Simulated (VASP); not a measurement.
# CaRhO3: magnetic orders, part 2 of 3

Aim: compare collinear orders of CaRhO3. The start is a computed cell from the Materials Project.

VASP 6.6.1, plane waves and PAW; the level of theory is named at each step.

Still holding for the runs below: The magnetic state follows from one typed start and may not be the lowest.

So far, largest spin moment in the PAW sphere (μB): step 2 (magnetic order, 10 atoms, start order ferro) 0.572.

## Step 3: Magnetic order, 10 atoms, start order antiferro

This step: PBE, DFT+U (Rh d 2 eV), spin-polarised, from moments of both signs; plane waves and PAW (Ca_sv, Rh_pv, O) (VASP 6.6.1).

Contents of INCAR:

```
SYSTEM = CaRhO3
PREC = Normal
ENCUT = 480
EDIFF = 1E-06
NELM = 150
ISMEAR = -1
SIGMA = 0.05
LREAL = .FALSE.
ALGO = Normal
GGA = PE
NBANDS = 53
ISPIN = 2
MAGMOM = 0 0 1 -1 0 0 0 0 0 0
LDAU = .TRUE.
LDAUTYPE = 2
LDAUL = -1 2 -1
LDAUU = 0 2 0
LDAUJ = 0 0 0
LDAUPRINT = 1
LASPH = .TRUE.
LMAXMIX = 4
LORBIT = 11
LWAVE = .FALSE.
LCHARG = .TRUE.
KPAR = 4
AMIX = 0.2
BMIX = 1E-04
AMIX_MAG = 0.8
BMIX_MAG = 1E-04
```

Contents of POSCAR:

```
CaRhO3
1.0
    1.5565709103     -4.9009609359      0.0000000000
    1.5565709103      4.9009609359      0.0000000000
    0.0000000000      0.0000000000      7.2975860801
Ca Rh O
2 2 6
Direct
    0.7498370300      0.2501629700      0.2500000000
    0.2501629700      0.7498370300      0.7500000000
    0.0000000000      0.0000000000      0.5000000000
    0.0000000000      0.0000000000      0.0000000000
    0.0755089500      0.9244910500      0.2500000000
    0.9244910500      0.0755089500      0.7500000000
    0.3734113300      0.6265886700      0.4478044100
    0.6265886700      0.3734113300      0.5521955900
    0.3734113300      0.6265886700      0.0521955900
    0.6265886700      0.3734113300      0.9478044100
```

Contents of KPOINTS:

```
Automatic mesh
0
Gamma
8 8 4
0 0 0
```

Potentials, in the order of the species: Ca_sv, Rh_pv and O (PBE family, release 64).

Run with:

```
> mpirun -np 4 vasp_std
```

The program printed:

```text
[... set-up lines as in an earlier step ...]
 entering main loop
       N       E                     dE             d eps       ncg     rms          rms(c)
DAV:   1     0.973551131309E+03    0.97355E+03   -0.46697E+04 13700   0.163E+03
DAV:   2     0.163281431299E+02   -0.95722E+03   -0.92269E+03 14365   0.499E+02
DAV:   3    -0.723529972871E+02   -0.88681E+02   -0.87522E+02 18493   0.144E+02
DAV:   4    -0.751893743650E+02   -0.28364E+01   -0.28263E+01 19867   0.229E+01
DAV:   5    -0.753092673091E+02   -0.11989E+00   -0.11983E+00 20015   0.352E+00    0.438E+01
DAV:   6    -0.613666704143E+02    0.13943E+02   -0.33314E+01 15108   0.353E+01    0.213E+01
DAV:   7    -0.615776239473E+02   -0.21095E+00   -0.50487E+00 14681   0.102E+01    0.195E+01
DAV:   8    -0.616158802768E+02   -0.38256E-01   -0.22437E-01 19719   0.258E+00    0.149E+01
DAV:   9    -0.617187247166E+02   -0.10284E+00   -0.15574E-01 15152   0.281E+00    0.599E+00
DAV:  10    -0.617303481019E+02   -0.11623E-01   -0.84801E-02 14612   0.220E+00    0.130E+00
DAV:  11    -0.617319826915E+02   -0.16346E-02   -0.13784E-02 14979   0.625E-01    0.653E-01
DAV:  12    -0.617319792974E+02    0.33941E-05   -0.17249E-03 15204   0.280E-01    0.293E-01
DAV:  13    -0.617319357702E+02    0.43527E-04   -0.13918E-03 15502   0.216E-01    0.118E-01
DAV:  14    -0.617319941237E+02   -0.58353E-04   -0.29473E-04 16296   0.904E-02    0.635E-02
DAV:  15    -0.617320117794E+02   -0.17656E-04   -0.67414E-05 16928   0.465E-02    0.418E-02
DAV:  16    -0.617320171212E+02   -0.53418E-05   -0.25182E-05 13728   0.256E-02    0.275E-02
DAV:  17    -0.617320173645E+02   -0.24333E-06   -0.79499E-06 14334   0.161E-02
   1 F= -.61732017E+02 E0= -.61719246E+02  d E =-.255426E-01  mag=    -0.0000
```

Run time: 3 min. Hardware: 4 MPI ranks of AMD EPYC 7R43, shared host; peak memory 2 GiB.

Parts of OUTCAR (step 3):

```text
 Found     63 irreducible k-points:

   NELECT =      86.0000    total number of electrons

atom =   3  type =  2  l = 2

 onsite density matrix

spin component  1

  0.5169  0.0000  0.0000  0.1302  0.0000
  0.0000  0.8153 -0.1776  0.0000  0.0245
  0.0000 -0.1776  0.6248  0.0000  0.0501
  0.1302  0.0000  0.0000  0.8801  0.0000
  0.0000  0.0245  0.0501  0.0000  0.9129

spin component  2

  0.4503  0.0000  0.0000 -0.0074  0.0000
  0.0000  0.7836 -0.1661  0.0000  0.0323
  0.0000 -0.1661  0.5949  0.0000  0.0380
 -0.0074  0.0000  0.0000  0.4643  0.0000
  0.0000  0.0323  0.0380  0.0000  0.9073

 occupancies and eigenvectors

  o =  0.4471  v =  0.0000  0.0000  0.0000  0.0000  0.0000  0.9188  0.0000  0.0000  0.3946 -0.0000      0.0000  0.0000  0.0000  0.0000  0.0000  0.0000  0.0000  0.0000  0.0000  0.0000
  o =  0.4675  v =  0.0000  0.0000  0.0000  0.0000  0.0000 -0.3946  0.0000  0.0000  0.9188 -0.0000      0.0000  0.0000  0.0000  0.0000  0.0000  0.0000  0.0000  0.0000  0.0000  0.0000
  o =  0.4750  v = -0.9520  0.0000  0.0000  0.3060  0.0000  0.0000  0.0000  0.0000  0.0000  0.0000      0.0000  0.0000  0.0000  0.0000  0.0000  0.0000  0.0000  0.0000  0.0000  0.0000
  o =  0.4924  v =  0.0000  0.0000  0.0000  0.0000  0.0000  0.0000  0.5018  0.8570 -0.0000 -0.1175      0.0000  0.0000  0.0000  0.0000  0.0000  0.0000  0.0000  0.0000  0.0000  0.0000
  o =  0.5109  v =  0.0000  0.5073  0.8508  0.0000 -0.1370  0.0000  0.0000  0.0000  0.0000  0.0000      0.0000  0.0000  0.0000  0.0000  0.0000  0.0000  0.0000  0.0000  0.0000  0.0000
  o =  0.8781  v =  0.0000  0.0000  0.0000  0.0000  0.0000  0.0000 -0.8230  0.5149  0.0000  0.2400      0.0000  0.0000  0.0000  0.0000  0.0000  0.0000  0.0000  0.0000  0.0000  0.0000
  o =  0.9153  v =  0.0000  0.0000  0.0000  0.0000  0.0000  0.0000  0.2662 -0.0238 -0.0000  0.9636      0.0000  0.0000  0.0000  0.0000  0.0000  0.0000  0.0000  0.0000  0.0000  0.0000
  o =  0.9164  v =  0.0000 -0.6259  0.2544  0.0000 -0.7372  0.0000  0.0000  0.0000  0.0000  0.0000      0.0000  0.0000  0.0000  0.0000  0.0000  0.0000  0.0000  0.0000  0.0000  0.0000
  o =  0.9219  v = -0.3060  0.0000  0.0000 -0.9520  0.0000  0.0000  0.0000  0.0000  0.0000  0.0000      0.0000  0.0000  0.0000  0.0000  0.0000  0.0000  0.0000  0.0000  0.0000  0.0000
  o =  0.9258  v =  0.0000 -0.5924  0.4597  0.0000  0.6616  0.0000  0.0000  0.0000  0.0000  0.0000      0.0000  0.0000  0.0000  0.0000  0.0000  0.0000  0.0000  0.0000  0.0000  0.0000

atom =   4  type =  2  l = 2

 onsite density matrix

spin component  1

  0.4503  0.0000  0.0000  0.0074  0.0000
  0.0000  0.7836  0.1661  0.0000 -0.0323
  0.0000  0.1661  0.5949  0.0000  0.0380
  0.0074  0.0000  0.0000  0.4643  0.0000
  0.0000 -0.0323  0.0380  0.0000  0.9073

spin component  2

  0.5169  0.0000  0.0000 -0.1302  0.0000
  0.0000  0.8153  0.1776  0.0000 -0.0245
  0.0000  0.1776  0.6248  0.0000  0.0501
 -0.1302  0.0000  0.0000  0.8801  0.0000
  0.0000 -0.0245  0.0501  0.0000  0.9129

 occupancies and eigenvectors

  o =  0.4471  v = -0.9188  0.0000  0.0000  0.3946  0.0000  0.0000  0.0000  0.0000  0.0000  0.0000      0.0000  0.0000  0.0000  0.0000  0.0000  0.0000  0.0000  0.0000  0.0000  0.0000
  o =  0.4675  v = -0.3946  0.0000  0.0000 -0.9188  0.0000  0.0000  0.0000  0.0000  0.0000  0.0000      0.0000  0.0000  0.0000  0.0000  0.0000  0.0000  0.0000  0.0000  0.0000  0.0000
  o =  0.4750  v =  0.0000  0.0000  0.0000  0.0000  0.0000 -0.9520  0.0000  0.0000 -0.3060  0.0000      0.0000  0.0000  0.0000  0.0000  0.0000  0.0000  0.0000  0.0000  0.0000  0.0000
  o =  0.4924  v =  0.0000 -0.5018  0.8570  0.0000 -0.1175  0.0000  0.0000  0.0000  0.0000  0.0000      0.0000  0.0000  0.0000  0.0000  0.0000  0.0000  0.0000  0.0000  0.0000  0.0000
  o =  0.5109  v =  0.0000  0.0000  0.0000  0.0000  0.0000  0.0000 -0.5073  0.8508  0.0000 -0.1370      0.0000  0.0000  0.0000  0.0000  0.0000  0.0000  0.0000  0.0000  0.0000  0.0000
  o =  0.8781  v =  0.0000 -0.8230 -0.5149  0.0000 -0.2400  0.0000  0.0000  0.0000  0.0000  0.0000      0.0000  0.0000  0.0000  0.0000  0.0000  0.0000  0.0000  0.0000  0.0000  0.0000
  o =  0.9153  v =  0.0000 -0.2662 -0.0238  0.0000  0.9636  0.0000  0.0000  0.0000  0.0000  0.0000      0.0000  0.0000  0.0000  0.0000  0.0000  0.0000  0.0000  0.0000  0.0000  0.0000
  o =  0.9164  v =  0.0000  0.0000  0.0000  0.0000  0.0000  0.0000  0.6259  0.2544  0.0000 -0.7372      0.0000  0.0000  0.0000  0.0000  0.0000  0.0000  0.0000  0.0000  0.0000  0.0000
  o =  0.9219  v =  0.0000  0.0000  0.0000  0.0000  0.0000 -0.3060  0.0000  0.0000  0.9520  0.0000      0.0000  0.0000  0.0000  0.0000  0.0000  0.0000  0.0000  0.0000  0.0000  0.0000
  o =  0.9258  v =  0.0000  0.0000  0.0000  0.0000  0.0000  0.0000  0.5924  0.4597  0.0000  0.6616      0.0000  0.0000  0.0000  0.0000  0.0000  0.0000  0.0000  0.0000  0.0000  0.0000

 E-fermi :   5.4144

 spin component 1
 k-point     1 :       0.0000    0.0000    0.0000
  band No.  band energies     occupation
    ...
     39       4.0603      1.00000
     40       4.0721      1.00000
     41       4.2273      1.00000
     42       4.8748      0.99998
     43       5.2537      0.96141
     44       5.7101      0.00269
     45       7.5816      0.00000
     46       8.1795      0.00000
     47       8.5056      0.00000
     48       8.9013      0.00000
    ...

 k-point     2 :       0.1250    0.0000    0.0000
  band No.  band energies     occupation
    ...
     39       4.3020      1.00000
     40       4.4329      1.00000
     41       4.5286      1.00000
     42       4.7802      1.00000
     43       5.1231      0.99706
     44       5.7077      0.00282
     45       7.5425      0.00000
     46       8.0410      0.00000
     47       8.3019      0.00000
     48       8.9491      0.00000
    ...

 k-point     3 :       0.2500    0.0000    0.0000
  band No.  band energies     occupation
    ...
     39       4.4013      1.00000
     40       4.4348      1.00000
     41       4.6202      1.00000
     42       4.6907      1.00000
     43       4.8573      0.99999
     44       5.7871      0.00058
     45       7.4935      0.00000
     46       7.8259      0.00000
     47       8.0469      0.00000
     48       9.1251      0.00000
    ...

 k-point     4 :       0.3750    0.0000    0.0000
  band No.  band energies     occupation
    ...
     39       3.9740      1.00000
     40       4.0200      1.00000
     41       4.2109      1.00000
     42       4.2480      1.00000
     43       4.9767      0.99984
     44       5.9778      0.00001
     45       7.4971      0.00000
     46       7.6911      0.00000
     47       7.9234      0.00000
     48       9.3884      0.00000
    ...

  Total        3.4148804      3.6043873      1.6251829      0.0000000     -0.0000000      0.0000000
  in kB       49.1390450     51.8659887     23.3858664      0.0000000     -0.0000000      0.0000000
  external PRESSURE =      41.4636334 kB  Pullay stress =       0.0000000 kB

 POSITION                                       TOTAL-FORCE (eV/Angst)
 -----------------------------------------------------------------------------------
      1.55657     -2.44888      1.82440         0.000000     -0.108766     -0.000000
      1.55657      2.44888      5.47319         0.000000      0.108766      0.000000
      0.00000      0.00000      3.64879        -0.000000      0.000000      0.000000
      0.00000      0.00000      0.00000         0.000000      0.000000      0.000000
      1.55657      4.16083      1.82440         0.000000      0.046083      0.000000
      1.55657     -4.16083      5.47319         0.000000     -0.046083      0.000000
      1.55657      1.24081      3.26789         0.000000      0.248496      0.012144
      1.55657     -1.24081      4.02969         0.000000     -0.248496     -0.012144
      1.55657      1.24081      0.38090         0.000000      0.248496     -0.012144
      1.55657     -1.24081      6.91668         0.000000     -0.248496      0.012144
 -----------------------------------------------------------------------------------
    total drift:                                0.000000      0.000000      0.000000

  FREE ENERGIE OF THE ION-ELECTRON SYSTEM (eV)
  ---------------------------------------------------
  free  energy   TOTEN  =       -61.7320173645 eV

  energy  without entropy=      -61.7064748028  energy(sigma->0) =      -61.71924608

 total charge
# of ion       s       p       d       tot
------------------------------------------
    1        2.032   5.874   0.290   8.196
    2        2.032   5.874   0.290   8.196
    3        0.380   6.386   6.901  13.666
    4        0.380   6.386   6.901  13.666
    5        1.569   3.446   0.000   5.015
    6        1.569   3.446   0.000   5.015
    7        1.567   3.423   0.000   4.990
    8        1.567   3.423   0.000   4.990
    9        1.567   3.423   0.000   4.990
   10        1.567   3.423   0.000   4.990
--------------------------------------------------
tot         14.228  45.105  14.381  73.714

 magnetization (x)
# of ion       s       p       d       tot
------------------------------------------
    1        0.000   0.000   0.000   0.000
    2        0.000   0.000   0.000   0.000
    3        0.003   0.003   0.549   0.556
    4       -0.003  -0.003  -0.549  -0.556
    5        0.000   0.000   0.000   0.000
    6        0.000   0.000   0.000   0.000
    7        0.001   0.064   0.000   0.065
    8        0.001   0.064   0.000   0.065
    9       -0.001  -0.064   0.000  -0.065
   10       -0.001  -0.064   0.000  -0.065
--------------------------------------------------
tot          0.000   0.000   0.000   0.000

[... 9 parts as in an earlier step ...]

[... 4 further parts left out ...]
```

This step gave:

- electronic cycles: 17
- free energy (TOTEN): -61.7320 eV
- energy at zero smearing: -61.7192 eV
- Fermi energy: 5.414 eV

Spin moment in the PAW sphere by atom:

```csv
atom,spin moment in the PAW sphere (μB)
Ca1,0.000
Ca2,0.000
Rh3,0.556
Rh4,-0.556
O5,0.000
O6,0.000
O7,0.065
O8,0.065
O9,-0.065
O10,-0.065
```

Force by atom:

```
atom  x (eV/Å)  y (eV/Å)  z (eV/Å)   size
 Ca1     0.000    -0.109     0.000  0.109
 Ca2     0.000     0.109     0.000  0.109
 Rh3     0.000     0.000     0.000  0.000
 Rh4     0.000     0.000     0.000  0.000
  O5     0.000     0.046     0.000  0.046
  O6     0.000    -0.046     0.000  0.046
  O7     0.000     0.248     0.012  0.249
  O8     0.000    -0.248    -0.012  0.249
  O9     0.000     0.248    -0.012  0.249
 O10     0.000    -0.248     0.012  0.249
```

Spin density in the bc plane of the conventional cell at fractional x = 0.500, with atoms of Ca and Rh and O within 0.2 Å of it.

Ten even steps from '0' (-0.39 e/Å³) to '9' (0.41 e/Å³), each cell a mean:
```
4446654444445885444444555544
4456544444444555444444455444
4455544444444444444444444444
4445544444444444444444444444
4444444444444444444444444444
4444444444444444444444444444
4444444444444444444444444444
4443444444444444444444444444
4443444444444324444444444444
4443244444444103444444433444
4444444444444203444444443444
4444444444444434444444443344
4444444444444444444444443444
4444444444444444444444444444
4444444444444444444444444444
4444444444444444444444444444
4444444444444444444444455544
4444444444444554444444456654
4445554444444675444444456544
4446654444445796444444567544
```
Columns run along b (9.8 Å), rows up along c (7.3 Å), edges of the conventional cell, whose origin can differ from the input's. Atoms in or near the plane, at fractional coordinates: Ca at (0.75, 0.75), Ca at (0.25, 0.25), Rh at (0.50, 0.00), Rh at (0.50, 0.50), O at (0.42, 0.75), O at (0.58, 0.25), O at (0.13, 0.95), O at (0.87, 0.05), O at (0.13, 0.55), O at (0.87, 0.45).

Valence density in the bc plane of the conventional cell at fractional x = 0.500, with atoms of Ca and Rh and O within 0.2 Å of it. It is the smooth field of the valence electrons, not physical close to the nuclei.

Values in e/Å³, 11 rows by 16 columns, each cell a mean:
```
0.4 3.8 5.8 0.8 0.1 0.1 0.7 4.4 5.8 1.4 0.1 0.1 0.2 0.7 0.8 0.3
0.2 0.9 1.4 0.3 0.1 0.2 1.0 1.2 0.7 0.2 0.2 1.1 1.5 0.3 0.1 0.1
0.0 0.1 0.1 0.1 0.1 0.7 5.1 4.3 0.4 0.1 0.5 4.2 5.3 1.1 0.1 0.0
0.1 0.5 0.7 0.2 0.1 0.3 1.9 1.8 0.4 0.1 0.2 2.0 2.5 0.5 0.1 0.1
0.4 3.4 5.1 0.8 0.1 0.1 0.5 2.9 4.1 1.0 0.1 0.1 0.2 0.4 0.4 0.2
0.3 2.0 3.0 0.5 0.1 0.1 1.0 6.6 7.9 2.1 0.2 0.1 0.3 3.3 4.0 0.7
0.1 0.2 0.3 0.3 0.3 0.1 0.3 2.0 2.2 0.7 0.2 0.1 0.3 2.9 3.6 0.6
0.0 0.1 0.3 2.9 3.7 0.7 0.1 0.3 1.8 3.7 0.9 0.1 0.1 0.3 0.3 0.1
0.0 0.1 0.4 3.7 4.7 1.0 0.1 0.2 2.4 5.1 1.2 0.1 0.1 0.2 0.2 0.1
0.1 0.1 0.2 0.6 0.7 0.2 0.2 1.0 1.3 0.8 0.2 0.1 0.2 1.9 2.3 0.4
0.3 1.2 1.8 0.4 0.1 0.1 0.9 6.0 7.0 1.8 0.1 0.1 0.4 4.1 5.0 0.8
```
Columns run along b (9.8 Å), rows up along c (7.3 Å), edges of the conventional cell, whose origin can differ from the input's. Atoms in or near the plane, at fractional coordinates: Ca at (0.75, 0.75), Ca at (0.25, 0.25), Rh at (0.50, 0.00), Rh at (0.50, 0.50), O at (0.42, 0.75), O at (0.58, 0.25), O at (0.13, 0.95), O at (0.87, 0.05), O at (0.13, 0.55), O at (0.87, 0.45).

The largest moment at the end is 0.56 μB, and the moments of the cell sum to 0.00 μB.

(Continued in part 3 of 3.)

[Lines on the potential files, build, host, timing and source positions are cut from VASP's logs without a mark.]

[Logs are printed without paths, hosts, clocks, repeated set-up lines and the standing remarks that a program may print on its own settings, such as how far it seeks lower states.]

[Hosts, paths, dates, database ids (printed as entryN), source tags and the programs' standing remarks are cut or masked in the printed files.]

[Runs that stopped without an error message from VASP are left out.]

[In band tables of VASP the shares of atoms and orbitals are scaled to a sum of 1 inside the atoms' spheres.]
